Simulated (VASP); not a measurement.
# What goes wrong when the modes of K2TiF6 are computed with a bad input

Some phonon runs on K2TiF6 get a fault in the input on purpose. Which of them show, and how? The starting structure is a measured crystal structure from the Crystallography Open Database.

Program: VASP 6.6.1. Level of theory: Kohn-Sham DFT with plane waves and PAW; LDA. Results are calculated unless marked as measured.

## (1) Set-up

Symmetry: P-3m1, No. 164, trigonal system. Conventional cell: a = 5.715 Å, b = 5.715 Å, c = 4.656 Å, α = 90.00°, β = 90.00°, γ = 120.00°. Nearest to Ti lie 6 F at 1.92 Å. K has 12 F at 2.75 to 3.08 Å nearest. Nearest to F lie 1 Ti at 1.92 Å and 4 K at 2.75 to 3.08 Å. Farther neighbours and most contacts between anions are not listed.

Structure file:

```xyz
9
Lattice="5.7150 0.0000 0.0000 -2.8575 4.9493 0.0000 0.0000 0.0000 4.6560" Properties=species:S:1:pos:R:3 pbc="T T T"
Ti    0.0000    0.0000    0.0000
K     2.8575    1.6498    1.3968
K     0.0000    3.2996    3.2592
F     2.8575    3.4051    3.5199
F     1.3373    0.7721    3.5199
F     4.3777    0.7721    3.5199
F     1.5202    4.1772    1.1361
F     0.0000    1.5442    1.1361
F    -1.5202    4.1772    1.1361
```

## (2) Reference modes

The cell comes from a relaxation at this level, not shown (118.44 Å³).

File INCAR:

```
SYSTEM = K2TiF6
PREC = Accurate
ENCUT = 520
EDIFF = 1E-08
NELM = 100
ISMEAR = 0
SIGMA = 0.03
LREAL = .FALSE.
ALGO = Normal
GGA = CA
NBANDS = 45
LASPH = .TRUE.
LORBIT = 11
LWAVE = .FALSE.
LCHARG = .FALSE.
KPAR = 16
IBRION = 6
NFREE = 2
POTIM = 0.015
NSW = 1
ISIF = 2
```

File POSCAR:

```
K2TiF6
1.0
    5.5506589853      0.0000000000      0.0000000000
   -2.7753294927      4.8070116890      0.0000000000
    0.0000000000      0.0000000000      4.4387935366
Ti K F
1 2 6
Direct
    0.0000000000      0.0000000000      0.0000000000
    0.6666666667      0.3333333333      0.2951025822
    0.3333333333      0.6666666667      0.7048974178
    0.8389698239      0.6779396479      0.7675429836
    0.3220603521      0.1610301761      0.7675429836
    0.8389698239      0.1610301761      0.7675429836
    0.6779396479      0.8389698239      0.2324570164
    0.1610301761      0.3220603521      0.2324570164
    0.1610301761      0.8389698239      0.2324570164
```

File KPOINTS:

```
Automatic mesh
0
Gamma
6 6 6
0 0 0
```

The projector-augmented-wave data sets are Ti_sv, K_sv and F (LDA family, release 64).

Started as:

```console
> mpirun -np 16 vasp_std
```

Output:

```text
[banner, memory and clock lines left out]
running   16 mpi-ranks, on    1 nodes
 distrk:  each k-point on    1 cores,   16 groups
 distr:  one band on    1 cores,    1 groups

 POSCAR found type information on POSCAR TiK F
 POSCAR found :  3 types and       9 ions
|                                                                             |
|           W    W    AA    RRRRR   N    N  II  N    N   GGGG   !!!           |
|           W    W   A  A   R    R  NN   N  II  NN   N  G    G  !!!           |
|           W    W  A    A  R    R  N N  N  II  N N  N  G       !!!           |
|           W WW W  AAAAAA  RRRRR   N  N N  II  N  N N  G  GGG   !            |
|           WW  WW  A    A  R   R   N   NN  II  N   NN  G    G                |
|           W    W  A    A  R    R  N    N  II  N    N   GGGG   !!!           |
|                                                                             |
|     For optimal performance we recommend to set                             |
|       NCORE = 2 up to number-of-cores-per-socket                            |
|     NCORE specifies how many cores store one orbital (NPAR=cpu/NCORE).      |
|     This setting can greatly improve the performance of VASP for DFT.       |
|     The default, NCORE=1 might be grossly inefficient on modern             |
|     multi-core architectures or massively parallel machines. Do your        |
|     Unfortunately you need to use the default for GW and RPA                |
|     calculations (for HF NCORE is supported but not extensively tested      |
|     yet).                                                                   |
|                                                                             |

 LDA part: xc-table for (Slater(with rela. corr.)+CA(PZ))
 , standard interpolation
 POSCAR, INCAR and KPOINTS ok, starting setup
 FFT: planning ... GRIDC
 FFT: planning ... GRID_SOFT
 FFT: planning ... GRID
 WAVECAR not read
 entering main loop
       N       E                     dE             d eps       ncg     rms          rms(c)
DAV:   1     0.829912765216E+03    0.82991E+03   -0.38477E+04  3060   0.167E+03
DAV:   2     0.255921787639E+02   -0.80432E+03   -0.77614E+03  3519   0.496E+02
DAV:   3    -0.595749299446E+02   -0.85167E+02   -0.84716E+02  3582   0.165E+02
DAV:   4    -0.637228457500E+02   -0.41479E+01   -0.41373E+01  4888   0.339E+01
DAV:   5    -0.638831818719E+02   -0.16034E+00   -0.16023E+00  4480   0.545E+00    0.242E+01
DAV:   6    -0.544177748351E+02    0.94654E+01   -0.32926E+01  4237   0.603E+01    0.795E+00
DAV:   7    -0.546792883138E+02   -0.26151E+00   -0.57803E+00  3862   0.138E+01    0.731E+00
DAV:   8    -0.546279335360E+02    0.51355E-01   -0.61042E-01  4257   0.714E+00    0.163E+00
DAV:   9    -0.546116015581E+02    0.16332E-01   -0.12142E-01  4015   0.301E+00    0.115E+00
DAV:  10    -0.546020441429E+02    0.95574E-02   -0.76917E-02  4072   0.156E+00    0.451E-01
DAV:  11    -0.546006096506E+02    0.14345E-02   -0.12035E-02  4524   0.104E+00    0.186E-01
DAV:  12    -0.546000505988E+02    0.55905E-03   -0.23684E-03  3937   0.511E-01    0.797E-02
DAV:  13    -0.546000136607E+02    0.36938E-04   -0.53831E-04  3745   0.121E-01    0.141E-02
DAV:  14    -0.546000149004E+02   -0.12397E-05   -0.17290E-05  4491   0.230E-02    0.717E-03
DAV:  15    -0.546000146653E+02    0.23509E-06   -0.42638E-06  3992   0.133E-02    0.588E-03
DAV:  16    -0.546000142208E+02    0.44442E-06   -0.76274E-07  4056   0.109E-02    0.621E-04
DAV:  17    -0.546000142253E+02   -0.44702E-08   -0.55351E-08  3696   0.124E-03
   1 F= -.54600014E+02 E0= -.54600014E+02  d E =-.332843E-12
[... from here on, the cycles between the ionic steps are left out ...]
   2 F= -.54596323E+02 E0= -.54596323E+02  d E =-.404701E-11
   3 F= -.54596323E+02 E0= -.54596323E+02  d E =-.403120E-11
   4 F= -.54597071E+02 E0= -.54597071E+02  d E =-.222371E-11
   5 F= -.54597071E+02 E0= -.54597071E+02  d E =-.222543E-11
   6 F= -.54599727E+02 E0= -.54599727E+02  d E =-.394881E-12
   7 F= -.54599727E+02 E0= -.54599727E+02  d E =-.389842E-12
   8 F= -.54599790E+02 E0= -.54599790E+02  d E =-.142039E-13
   9 F= -.54599808E+02 E0= -.54599808E+02  d E =-.618599E-11
  10 F= -.54599689E+02 E0= -.54599689E+02  d E =-.388551E-12
  11 F= -.54599689E+02 E0= -.54599689E+02  d E =-.388444E-12
  12 F= -.54598601E+02 E0= -.54598601E+02  d E =-.238033E-12
  13 F= -.54598683E+02 E0= -.54598683E+02  d E =-.100467E-11
  14 F= -.54599096E+02 E0= -.54599096E+02  d E =-.157578E-11
 Finite differences progress:
  Degree of freedom:   7/  7
  Displacement:        1/  2
  Total:              13/ 14
 bond charge predicted
       N       E                     dE             d eps       ncg     rms          rms(c)
DAV:   1    -0.545938968837E+02    0.51988E-02   -0.50786E+00  6120   0.115E+01    0.229E-01
DAV:   2    -0.545994956390E+02   -0.55988E-02   -0.63030E-02  6790   0.135E+00    0.212E-01
DAV:   3    -0.545993184929E+02    0.17715E-03   -0.13112E-03  9280   0.195E-01    0.124E-01
DAV:   4    -0.545991533480E+02    0.16514E-03   -0.39659E-04  7064   0.141E-01    0.373E-02
DAV:   5    -0.545991535639E+02   -0.21588E-06   -0.10988E-04  6800   0.720E-02    0.118E-02
DAV:   6    -0.545991532502E+02    0.31364E-06   -0.12394E-05  8200   0.255E-02    0.768E-03
DAV:   7    -0.545991526677E+02    0.58249E-06   -0.15055E-06  7840   0.892E-03    0.394E-03
DAV:   8    -0.545991525363E+02    0.13142E-06   -0.11297E-06  6800   0.690E-03    0.769E-04
DAV:   9    -0.545991525392E+02   -0.29286E-08   -0.10379E-07  6960   0.220E-03    0.494E-04
DAV:  10    -0.545991525398E+02   -0.59026E-09   -0.12003E-08  4136   0.856E-04
  15 F= -.54599153E+02 E0= -.54599153E+02  d E =-.132028E-12
 Finite differences progress:
  Degree of freedom:   7/  7
  Displacement:        2/  2
  Total:              14/ 14
```

Elapsed: 3.9 min, on 16 MPI ranks of Intel Xeon 6975P-C (Granite Rapids), shared host; peak memory 14 GiB; 47 min of CPU time.

Lines that name or quote the potential files are left out of all logs, and their timing lines are given in words.

(Part 1 of 3 ends here.)

[Lines on the potential files, build, host, timing and source positions are cut from VASP's logs without a mark.]

[Logs are printed without paths, hosts, clocks, repeated set-up lines and the standing remarks that a program may print on its own settings, such as how far it seeks lower states.]

[Hosts, paths, dates, database ids (printed as entryN), source tags and the programs' standing remarks are cut or masked in the printed files.]
